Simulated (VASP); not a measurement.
Set up this calculation in VASP 6.6.1, as the native input.

```
Task                   : single point
Functional             : PBEsol
Potentials or basis    : VASP PAW PBE potentials, release 64 (Pb_d, Co, Te, O)
Cutoff                 : 520 eV
k mesh                 : 5 × 5 × 5
Occupations            : fermi-dirac, width 0.0126 eV
Spin                   : no spin polarisation
Hubbard terms          : Co d U = 4.0 eV
Dipole correction      : no
Further INCAR settings : ALGO = Normal; EDIFF = 1e-07; NBANDS = 50
```

The structure of CoTePb2O6 lies in POSCAR:

```
CoTePb2O6
1.0
   -2.8068710000      2.8068710000      3.9683230000
    2.8068710000     -2.8068710000      3.9683230000
    2.8068710000      2.8068710000     -3.9683230000
Pb Co Te O
2 1 1 6
Direct
    0.2500000000      0.7500000000      0.5000000000
    0.7500000000      0.2500000000      0.5000000000
    0.0000000000      0.0000000000      0.0000000000
    0.5000000000      0.5000000000      0.0000000000
    0.2614500000      0.2614500000      0.5229000000
    0.2614500000      0.7385500000      0.0000000000
    0.7385500000      0.7385500000      0.4771000000
    0.7385500000      0.2614500000      0.0000000000
    0.2596000000      0.2596000000      0.0000000000
    0.7404000000      0.7404000000      0.0000000000
```

One way to write it, as run:

INCAR

```
SYSTEM = CoTePb2O6
PREC = Accurate
ENCUT = 520
EDIFF = 1E-7
ISMEAR = -1
SIGMA = 0.0126
LREAL = .FALSE.
LASPH = .TRUE.
NELM = 150
ALGO = Normal
ISIF = 2
LWAVE = .FALSE.
LCHARG = .FALSE.
LMAXMIX = 4
LDAU = .TRUE.
LDAUTYPE = 2
LDAUL = -1 2 -1 -1
LDAUU = 0 4 0 0
LDAUJ = 0 0 0 0
LDAUPRINT = 1
GGA = PS
NBANDS = 50
```

KPOINTS

```
Automatic mesh
0
G
  5 5 5
  0 0 0
```

Potentials or basis: VASP PAW PBE potentials, release 64 (Pb_d, Co, Te, O).

Run with:

```console
$ cat potpaw_PBE.64/Pb_d/POTCAR potpaw_PBE.64/Co/POTCAR potpaw_PBE.64/Te/POTCAR potpaw_PBE.64/O/POTCAR > POTCAR
$ mpirun -np 1 vasp_std > vasp.out
```

It gave:

```json
{
 "Pressure": "1.5 GPa",
 "Largest force": "2.269 eV/Å"
}
```

Caveat: the PAW data sets were made with another functional, which shifts forces and pressure a little; an odd number of electrons without spin polarisation forces a metal; a magnetic or distorted state may lie lower; the run has no spin polarisation; U without spin polarisation on a metal has little footing.

Run time: 5.1 min on 1 thread of Oxide Virtual Turin-like Processor, with other jobs on the host, peak memory 0.28 GiB.
